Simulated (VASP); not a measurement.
# Rb2NaScCl6 (Fm-3m) in VASP: single point with r2SCAN

Aim: the single point of Rb2NaScCl6 with r2SCAN.

Program: VASP 6.6.1. These are calculated values, not measurements. Logs are shortened: lines on timing, memory, paths and dates and some standing lists are left out, and cuts for length are marked.

## 1. The cell of the first run

It takes space group Fm-3m (No. 225, cubic). Conventional cell: a = 10.381 Å, b = 10.381 Å, c = 10.381 Å, α = 90.00°, β = 90.00°, γ = 90.00°. Within 4.8 Å of Rb (site symmetry -43m) lie 12 Cl at 3.67 Å and 4 Sc at 4.50 Å and 4 Na at 4.50 Å. Na (site symmetry m-3m) has 6 Cl at 2.71 Å within 3.6 Å. Within 3.3 Å of Sc (site symmetry m-3m) lie 6 Cl at 2.49 Å. Within 3.3 Å of Cl (site symmetry 4mm) lie 1 Sc at 2.49 Å and 1 Na at 2.71 Å.

## 2. Single point, r2SCAN

The input, POSCAR:

```
Rb2NaScCl6
1.0
    0.0000000000      5.1906790000      5.1906790000
    5.1906790000      0.0000000000      5.1906790000
    5.1906790000      5.1906790000      0.0000000000
Rb Na Sc Cl
2 1 1 6
Direct
    0.7500000000      0.7500000000      0.7500000000
    0.2500000000      0.2500000000      0.2500000000
    0.5000000000      0.5000000000      0.5000000000
    0.0000000000      0.0000000000      0.0000000000
    0.7605820000      0.2394180000      0.2394180000
    0.2394180000      0.2394180000      0.7605820000
    0.2394180000      0.7605820000      0.7605820000
    0.2394180000      0.7605820000      0.2394180000
    0.7605820000      0.2394180000      0.7605820000
    0.7605820000      0.7605820000      0.2394180000
```

The input, INCAR.step1:

```
SYSTEM = Rb2NaScCl6
ALGO = Normal ; EDIFF = 1E-4
ENCUT = 520 ; GGA = PE
ISMEAR = 0 ; LASPH = .True.
LCHARG = .False. ; LREAL = .False.
LWAVE = .True. ; NBANDS = 50
NELM = 100 ; PREC = Accurate
SIGMA = 0.01
```

The input, INCAR.step2:

```
SYSTEM = Rb2NaScCl6
ALGO = Normal ; EDIFF = 1E-6
ENCUT = 520 ; ISIF = 2
ISMEAR = 0 ; ISTART = 1
LASPH = .True. ; LCHARG = .False.
LMIXTAU = .True. ; LREAL = .False.
LWAVE = .False. ; METAGGA = R2SCAN
NBANDS = 50 ; NELM = 100
PREC = Accurate ; SIGMA = 0.01
```

The input, KPOINTS:

```
k-points
0
Gamma
  3 3 3
  0 0 0
```

Potentials or basis: VASP PAW PBE potentials, release 64 (Rb_sv, Na_pv, Sc_sv, Cl).

Run with:

```
cat potpaw_PBE.64/Rb_sv/POTCAR potpaw_PBE.64/Na_pv/POTCAR potpaw_PBE.64/Sc_sv/POTCAR potpaw_PBE.64/Cl/POTCAR > POTCAR
cp INCAR.step1 INCAR
mpirun -np 1 vasp_std > vasp.out
cp INCAR.step2 INCAR
mpirun -np 1 vasp_std > vasp.out
```

OUTCAR:

```text
SYSTEM = Rb2NaScCl6
   EDIFF = 1E-6
   ENCUT = 520
   ISIF = 2
   ISMEAR = 0
   ISTART = 1
   LASPH = .True.
   LREAL = .False.
   METAGGA = R2SCAN
   NELM = 100
   PREC = Accurate

 ion  position               nearest neighbor table
   1  0.750  0.750  0.750-   7 3.67   9 3.67  10 3.67   5 3.67   8 3.67  10 3.67   5 3.67   6 3.67
                             9 3.67   6 3.67   7 3.67   8 3.67   4 4.50   4 4.50   4 4.50   4 4.50
   2  0.250  0.250  0.250-   5 3.67   9 3.67  10 3.67   7 3.67   8 3.67  10 3.67   6 3.67   7 3.67
                             9 3.67   5 3.67   6 3.67   8 3.67   4 4.50   4 4.50   4 4.50   4 4.50
   3  0.500  0.500  0.500-   5 2.71   6 2.71   7 2.71   8 2.71   9 2.71  10 2.71
   4  0.000  0.000  0.000-   5 2.49   6 2.49   7 2.49   8 2.49   9 2.49  10 2.49   1 4.50   1 4.50
                             1 4.50   2 4.50   1 4.50   2 4.50   2 4.50   2 4.50
   5  0.761  0.239  0.239-   4 2.49   3 2.71   2 3.67   1 3.67   1 3.67   2 3.67
   6  0.239  0.239  0.761-   4 2.49   3 2.71   2 3.67   1 3.67   1 3.67   2 3.67
   7  0.239  0.761  0.761-   4 2.49   3 2.71   1 3.67   1 3.67   2 3.67   2 3.67
   8  0.239  0.761  0.239-   4 2.49   3 2.71   2 3.67   1 3.67   1 3.67   2 3.67
   9  0.761  0.239  0.761-   4 2.49   3 2.71   1 3.67   1 3.67   2 3.67   2 3.67
  10  0.761  0.761  0.239-   4 2.49   3 2.71   1 3.67   1 3.67   2 3.67   2 3.67

  LATTYP: Found a face centered cubic cell.
 ALAT       =    10.3813580000

  Lattice vectors:

 A1 = (   0.0000000000,   5.1906790000,   5.1906790000)
 A2 = (   5.1906790000,   0.0000000000,   5.1906790000)
 A3 = (   5.1906790000,   5.1906790000,   0.0000000000)

Analysis of symmetry for initial positions (statically):
=====================================================================
 Subroutine PRICEL returns:
 Original cell was already a primitive cell.

 Routine SETGRP: Setting up the symmetry group for a
 face centered cubic supercell.

 Subroutine GETGRP returns: Found 48 space group operations
 (whereof 48 operations were pure point group operations)
 out of a pool of 48 trial point group operations.

The static configuration has the point symmetry O_h .

Analysis of symmetry for dynamics (positions and initial velocities):
=====================================================================
 Subroutine PRICEL returns:
 Original cell was already a primitive cell.

 Routine SETGRP: Setting up the symmetry group for a
 face centered cubic supercell.

 Subroutine GETGRP returns: Found 48 space group operations
[... 108 lines left out ...]
   PSTRESS=    0.0 pullay stress
   NELECT =      78.0000    total number of electrons
   NUPDOWN=      -1.0000    fix difference up-down
   EMIN   =  10.00;   EMAX   =-10.00  energy-range for DOS
   EFERMI =   0.00;   METHOD = LEGACY
   ISMEAR =     0;   SIGMA  =   0.01  broadening in eV -4-tet -1-fermi 0-gaus
   EFERMI_NEDOS =   21; number of points for ismear=-14 and -15
   IALGO  =     38    algorithm
   IMIX   =      4    mixing-type and parameters
     AMIX     =   0.40;   BMIX     =  1.00
     AMIX_MAG =   1.60;   BMIX_MAG =  1.00
  volume/ion in A,a.u.               =      27.97       188.76
  Fermi-wavevector in a.u.,A,eV,Ry     =   1.069561  2.021177 15.564528  1.143961
  Thomas-Fermi vector in A             =   2.205244
   LORBIT       =      0    0 simple, 1 ext, 2 COOP (PROOUT), +10 PAW based schemes
   METAGGA = R2SCAN    functional components
   LHFCALC =     F    Hartree Fock is set to
   AEXX    =    0.0000 exact exchange contribution
   IVDW    =     0    specifies the selected vdW correction
   LEPSILON=     F    determine dielectric tensor
   LRPA    =     F    only Hartree local field effects (RPA)
 non-spin polarized calculation
 Gauss-broadening in eV      SIGMA  =   0.01
  energy-cutoff  :      520.00
  volume of cell :      279.71
 maximum number of plane-waves:      7631
 NGX is ok and might be reduce to    54
   NGX = 27   NGY = 27   NGZ = 27

 number of electron      78.0000013 magnetization

 Free energy of the ion-electron system (eV)
  ---------------------------------------------------
  ext. energy  EPLUGINS =         0.00000000
  ---------------------------------------------------
  free energy    TOTEN  =      -102.51388556 eV

  energy without entropy =     -102.51388556  energy(sigma->0) =     -102.51388556

 E-fermi :  -0.8853     XC(G=0):  -8.5068

 val. band max:       -0.9836655674   @ k =   0.0000   0.0000   0.0000
 cond. band min:       3.4332307504   @ k =   0.0000   0.0000   0.0000
 fundamental gap:      4.4168963178
 Fermi energy:        -0.8852544511

 k-point     1 :       0.0000    0.0000    0.0000
  band No.  band energies     occupation
      1     -51.1066      2.00000
      2     -28.7443      2.00000
      3     -28.7443      2.00000
      4     -28.7442      2.00000
      5     -26.1243      2.00000
      6     -26.1210      2.00000
[... 201 lines left out ...]
     49       8.1205      0.00000
     50       8.2216      0.00000

------------------------ aborting loop because EDIFF is reached ----------------------------------------

  FORCE on cell =-STRESS in cart. coord.  units (eV):
  Direction    XX          YY          ZZ          XY          YZ          ZX
  --------------------------------------------------------------------------------------
  -------------------------------------------------------------------------------------
  Total       -0.2279553     -0.2279553     -0.2279553      0.0000000      0.0000000     -0.0000000
  in kB       -1.3057434     -1.3057434     -1.3057434      0.0000000      0.0000000     -0.0000000
  external PRESSURE =      -1.3057434 kB  Pullay stress =       0.0000000 kB

 VOLUME and BASIS-vectors are now :
 -----------------------------------------------------------------------------
  energy-cutoff  :      520.00
  volume of cell :      279.71
      direct lattice vectors                 reciprocal lattice vectors
     0.000000000  5.190679000  5.190679000    -0.096326511  0.096326511  0.096326511
     5.190679000  0.000000000  5.190679000     0.096326511 -0.096326511  0.096326511
     5.190679000  5.190679000  0.000000000     0.096326511  0.096326511 -0.096326511

 POSITION                                       TOTAL-FORCE (eV/Angst)
 -----------------------------------------------------------------------------------
      7.78602      7.78602      7.78602        -0.000000     -0.000000     -0.000000
      2.59534      2.59534      2.59534         0.000000     -0.000000      0.000000
      5.19068      5.19068      5.19068        -0.000000     -0.000000     -0.000000
      0.00000      0.00000      0.00000        -0.000000     -0.000000      0.000000
      2.48548      5.19068      5.19068         0.003950     -0.000000      0.000000
      5.19068      5.19068      2.48548        -0.000000     -0.000000      0.003950
      7.89587      5.19068      5.19068        -0.003950     -0.000000      0.000000
      5.19068      2.48548      5.19068        -0.000000      0.003950      0.000000
      5.19068      7.89587      5.19068        -0.000000     -0.003950      0.000000
      5.19068      5.19068      7.89587        -0.000000     -0.000000     -0.003950
 -----------------------------------------------------------------------------------
    total drift:                                0.000000      0.000000      0.000000

  FREE ENERGIE OF THE ION-ELECTRON SYSTEM (eV)
  ---------------------------------------------------
  free  energy   TOTEN  =      -102.5138855593 eV

  energy  without entropy=     -102.5138855593  energy(sigma->0) =     -102.51388556
```

OUTCAR.step1:

```text
SYSTEM = Rb2NaScCl6
   EDIFF = 1E-4
   ENCUT = 520
   GGA = PE
   ISMEAR = 0
[... 445 lines left out ...]
      7.89587      5.19068      5.19068         0.027549     -0.000000     -0.000000
      5.19068      2.48548      5.19068         0.000000     -0.027549     -0.000000
      5.19068      7.89587      5.19068         0.000000      0.027549     -0.000000
      5.19068      5.19068      7.89587         0.000000     -0.000000      0.027549
 -----------------------------------------------------------------------------------
    total drift:                                0.000000      0.000000      0.000000

  FREE ENERGIE OF THE ION-ELECTRON SYSTEM (eV)
  ---------------------------------------------------
  free  energy   TOTEN  =       -40.8821688123 eV

  energy  without entropy=      -40.8821688123  energy(sigma->0) =      -40.88216881
```

Run time: 8.2 min. Hardware: 1 thread of AMD EPYC 7R13, shared host; peak memory 0.46 GiB.

Results:

```
Free energy            : -102.5139 eV
Pressure               : -0.1 GPa
Largest force          : 0.004 eV/Å
Band gap on the k mesh : 4.42 eV
```

Forces in eV/Å, atoms in the order of the input:
```
Rb   0.000  0.000  0.000
Rb   0.000  0.000  0.000
Na   0.000  0.000  0.000
Sc   0.000  0.000  0.000
Cl   0.004  0.000  0.000
Cl   0.000  0.000  0.004
Cl  -0.004  0.000  0.000
Cl   0.000  0.004  0.000
Cl   0.000 -0.004  0.000
Cl   0.000  0.000 -0.004
```

Levels at points of the mesh, in eV from the valence-band top:
| k point | band 36 | band 37 | band 38 | band 39 | band 40 | band 41 | band 42 | band 43 |
| --- | --- | --- | --- | --- | --- | --- | --- | --- |
| (0.00, 0.00, 0.00) | -0.31 | 0.00 | 0.00 | 0.00 | 4.42 | 4.42 | 4.42 | 6.07 |

Caveat: the PAW data sets were made with another functional, which shifts forces and pressure a little; an odd mesh through Γ misses points on the zone boundary, where band edges can lie.
